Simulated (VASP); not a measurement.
# Li (Im-3m) in VASP: further runs

The runs below take Li through single point, with PBEsol.

Program: VASP 6.6.1. These are calculated values, not measurements. Logs are shortened: lines on timing, memory, paths and dates and some standing lists are left out, and cuts for length are marked.

## Step 1: The cell of the first run

Symmetry: Im-3m, No. 229, cubic system. The conventional cell has a = 3.823 Å, b = 3.823 Å, c = 3.823 Å, α = 90.00°, β = 90.00°, γ = 90.00°. Within 4.4 Å of Li (site symmetry m-3m) lie 14 Li at 3.31 to 3.82 Å.

## Step 2: Single point, PBEsol

INCAR reads:

```
  PREC = Accurate
  ENCUT = 520
  EDIFF = 1E-6
  ISMEAR = 0
  SIGMA = 0.1
  LREAL = False
  LASPH = True
  NELM = 100
  ALGO = Normal
  ISIF = 2
  LWAVE = False
  LCHARG = False
  GGA = PS
  NBANDS = 8
```

KPOINTS reads:

```
Automatic mesh
0
Gamma
  6 6 6
```

POSCAR reads:

```
Li
1.0
   -1.9115670474      1.9115670474      1.9115670474
    1.9115670474     -1.9115670474      1.9115670474
    1.9115670474      1.9115670474     -1.9115670474
Li
1
Direct
    0.0000000000      0.0000000000      0.0000000000
```

Potentials or basis: VASP PAW PBE potentials, release 64 (Li_sv).

The run is started by

```console
cat potpaw_PBE.64/Li_sv/POTCAR > POTCAR
mpirun -np 1 vasp_std > vasp.out
```

OUTCAR:

```text
PREC = Accurate
   ENCUT = 520
   EDIFF = 1E-6
   ISMEAR = 0
   LREAL = False
   LASPH = True
   NELM = 100
   ISIF = 2
   GGA = PS

 ion  position               nearest neighbor table
   1  0.000  0.000  0.000-

  LATTYP: Found a body centered cubic cell.
 ALAT       =     3.8231340948

  Lattice vectors:

 A1 = (  -1.9115670474,   1.9115670474,   1.9115670474)
 A2 = (   1.9115670474,  -1.9115670474,   1.9115670474)
 A3 = (   1.9115670474,   1.9115670474,  -1.9115670474)

Analysis of symmetry for initial positions (statically):
=====================================================================
 Subroutine PRICEL returns:
 Original cell was already a primitive cell.

 Routine SETGRP: Setting up the symmetry group for a
 body centered cubic supercell.

 Subroutine GETGRP returns: Found 48 space group operations
 (whereof 48 operations were pure point group operations)
 out of a pool of 48 trial point group operations.

The static configuration has the point symmetry O_h .

Analysis of symmetry for dynamics (positions and initial velocities):
=====================================================================
 Subroutine PRICEL returns:
 Original cell was already a primitive cell.

 Routine SETGRP: Setting up the symmetry group for a
 body centered cubic supercell.

 Subroutine GETGRP returns: Found 48 space group operations
 (whereof 48 operations were pure point group operations)
 out of a pool of 48 trial point group operations.

The dynamic configuration has the point symmetry O_h .

 Subroutine INISYM returns: Found 48 space group operations
 (whereof 48 operations are pure point group operations),
 and found     1 'primitive' translations

----------------------------------------------------------------------------------------

                                     Primitive cell

  volume of cell :      27.9401

  direct lattice vectors                    reciprocal lattice vectors
    -1.911567047  1.911567047  1.911567047     0.000000000  0.261565505  0.261565505
     1.911567047 -1.911567047  1.911567047     0.261565505  0.000000000  0.261565505
     1.911567047  1.911567047 -1.911567047     0.261565505  0.261565505  0.000000000

  length of vectors
     3.310931248  3.310931248  3.310931248     0.369909485  0.369909485  0.369909485
[... 69 lines left out ...]
   NELM   =    100;   NELMIN=  2; NELMDL= -5     # of ELM steps
   EDIFF  = 0.1E-05   stopping-criterion for ELM
   LREAL  =      F    real-space projection
   EDIFFG = 0.1E-04   stopping-criterion for IOM
   NSW    =      0    number of steps for IOM
   IBRION =     -1    ionic relax: 0-MD 1-quasi-New 2-CG
   NFREE  =      0    steps in history (QN), initial steepest desc. (CG)
   ISIF   =      2    stress and relaxation
   ISYM   =      2    0-nonsym 1-usesym 2-fastsym
   POTIM  = 0.5000    time-step for ionic-motion
   TEBEG  =    0.0;   TEEND  =   0.0 temperature during run
   PSTRESS=    0.0 pullay stress
   NELECT =       3.0000    total number of electrons
   NUPDOWN=      -1.0000    fix difference up-down
   EMIN   =  10.00;   EMAX   =-10.00  energy-range for DOS
   EFERMI =   0.00;   METHOD = LEGACY
   ISMEAR =     0;   SIGMA  =   0.10  broadening in eV -4-tet -1-fermi 0-gaus
   EFERMI_NEDOS =   21; number of points for ismear=-14 and -15
   IALGO  =     38    algorithm
   IMIX   =      4    mixing-type and parameters
     AMIX     =   0.40;   BMIX     =  1.00
     AMIX_MAG =   1.60;   BMIX_MAG =  1.00
  volume/ion in A,a.u.               =      27.94       188.55
  Fermi-wavevector in a.u.,A,eV,Ry     =   0.778107  1.470408  8.237644  0.605450
  Thomas-Fermi vector in A             =   1.880933
   LORBIT       =      0    0 simple, 1 ext, 2 COOP (PROOUT), +10 PAW based schemes
   GGA     = PS    functional components
   LHFCALC =     F    Hartree Fock is set to
   AEXX    =    0.0000 exact exchange contribution
   IVDW    =     0    specifies the selected vdW correction
   LEPSILON=     F    determine dielectric tensor
   LRPA    =     F    only Hartree local field effects (RPA)
 non-spin polarized calculation
 Gauss-broadening in eV      SIGMA  =   0.10
  energy-cutoff  :      520.00
  volume of cell :       27.94
 maximum number of plane-waves:       767
 NGX is ok and might be reduce to    28
   NGX = 13   NGY = 13   NGZ = 13

 number of electron       2.9999994 magnetization

 Free energy of the ion-electron system (eV)
  ---------------------------------------------------
  ext. energy  EPLUGINS =         0.00000000
  ---------------------------------------------------
  free energy    TOTEN  =        -1.86213164 eV

  energy without entropy =       -1.84974792  energy(sigma->0) =       -1.85593978

 E-fermi :  -0.1308     XC(G=0):  -6.2814

 val. band max:       -0.5176358177   @ k =   0.1667   0.1667   0.1667
 cond. band min:      -0.1196520826   @ k =   0.3333   0.1667   0.0000
 fundamental gap:      0.3979837350
 Fermi energy:        -0.1307761033

 k-point     1 :       0.0000    0.0000    0.0000
  band No.  band energies     occupation
      1     -46.6471      2.00000
      2      -3.2670      2.00000
      3      11.4961      0.00000
      4      11.4961      0.00000
      5      11.4961      0.00000
      6      15.5923      0.00000
      7      15.5923      0.00000
      8      15.5923      0.00000
[... 155 lines left out ...]
 k-point    16 :       0.5000    0.5000    0.5000
  band No.  band energies     occupation
      1     -46.6376      2.00000
      2       4.3428      0.00000
      3       4.3428      0.00000
      4       4.3428      0.00000
      5       6.3241      0.00000
      6       6.3241      0.00000
      7       9.7637      0.00000
      8      22.9829      0.00000

------------------------ aborting loop because EDIFF is reached ----------------------------------------

  FORCE on cell =-STRESS in cart. coord.  units (eV):
  Direction    XX          YY          ZZ          XY          YZ          ZX
  --------------------------------------------------------------------------------------
  -------------------------------------------------------------------------------------
  Total       -0.4468816     -0.4468816     -0.4468816      0.0000000      0.0000000     -0.0000000
  in kB      -25.6256217    -25.6256217    -25.6256217      0.0000000      0.0000000     -0.0000000
  external PRESSURE =     -25.6256217 kB  Pullay stress =       0.0000000 kB

 VOLUME and BASIS-vectors are now :
 -----------------------------------------------------------------------------
  energy-cutoff  :      520.00
  volume of cell :       27.94
      direct lattice vectors                 reciprocal lattice vectors
    -1.911567047  1.911567047  1.911567047     0.000000000  0.261565505  0.261565505
     1.911567047 -1.911567047  1.911567047     0.261565505  0.000000000  0.261565505
     1.911567047  1.911567047 -1.911567047     0.261565505  0.261565505  0.000000000

 POSITION                                       TOTAL-FORCE (eV/Angst)
 -----------------------------------------------------------------------------------
      0.00000      0.00000      0.00000         0.000000      0.000000      0.000000
 -----------------------------------------------------------------------------------
    total drift:                               -0.000000     -0.000000     -0.000000

  FREE ENERGIE OF THE ION-ELECTRON SYSTEM (eV)
  ---------------------------------------------------
  free  energy   TOTEN  =        -1.8621316387 eV

  energy  without entropy=       -1.8497479204  energy(sigma->0) =       -1.85593978
```

OSZICAR:

```text
N       E                     dE             d eps       ncg     rms          rms(c)
DAV:   1    -0.198648012267E+00   -0.19865E+00   -0.72567E+02   256   0.254E+02
DAV:   2    -0.184112287249E+01   -0.16425E+01   -0.16273E+01   360   0.349E+01
DAV:   3    -0.186423963401E+01   -0.23117E-01   -0.23117E-01   296   0.333E+00
DAV:   4    -0.186493958114E+01   -0.69995E-03   -0.69995E-03   368   0.443E-01
DAV:   5    -0.186494082066E+01   -0.12395E-05   -0.12395E-05   336   0.235E-02    0.585E-01
DAV:   6    -0.186330529769E+01    0.16355E-02   -0.52418E-04   384   0.117E-01    0.338E-01
DAV:   7    -0.186212912240E+01    0.11762E-02   -0.14620E-03   480   0.182E-01    0.296E-02
DAV:   8    -0.186214166785E+01   -0.12545E-04   -0.38262E-05   320   0.494E-02    0.136E-02
DAV:   9    -0.186213306909E+01    0.85988E-05   -0.39320E-06   480   0.153E-02    0.518E-04
DAV:  10    -0.186213179374E+01    0.12753E-05   -0.16185E-07   136   0.312E-03    0.325E-04
DAV:  11    -0.186213163875E+01    0.15500E-06   -0.42320E-08   128   0.146E-03
   1 F= -.18621316E+01 E0= -.18559398E+01  d E =-.123837E-01
```

stdout:

```text
POSCAR found type information on POSCAR Li
 POSCAR found :  1 types and       1 ions
 scaLAPACK will be used
 -----------------------------------------------------------------------------
|                                                                             |
|                                                                             |
|     You enforced a specific xc type in the INCAR file but a different       |
|     I HOPE YOU KNOW WHAT YOU ARE DOING!                                     |
|                                                                             |
 -----------------------------------------------------------------------------

 LDA part: xc-table for (Slater+PW92), standard interpolation
 POSCAR, INCAR and KPOINTS ok, starting setup
 FFT: planning ... GRIDC
 FFT: planning ... GRID_SOFT
 FFT: planning ... GRID
 WAVECAR not read
 entering main loop
```

Run time: 2.6 s. Hardware: 1 thread of Intel Xeon 6975P-C (Granite Rapids), shared host; peak memory 0.14 GiB.

What came out:

```yaml
Free_energy: -1.8621 eV
Band_gap_on_the_k_mesh: zero (an odd number of electrons rules out a gap without spin polarisation)
```

Caveat: the k points lie up to 0.39 Å⁻¹ apart, too coarse for converged energies and pressures of a metal; the cutoff is under 1.25 times the usual one of these potentials, so pressure, stress and relaxed cells hold a basis-set (Pulay) error; the PAW data sets were made with another functional, which shifts forces and pressure a little.

(Continued in part 2 of 2.)
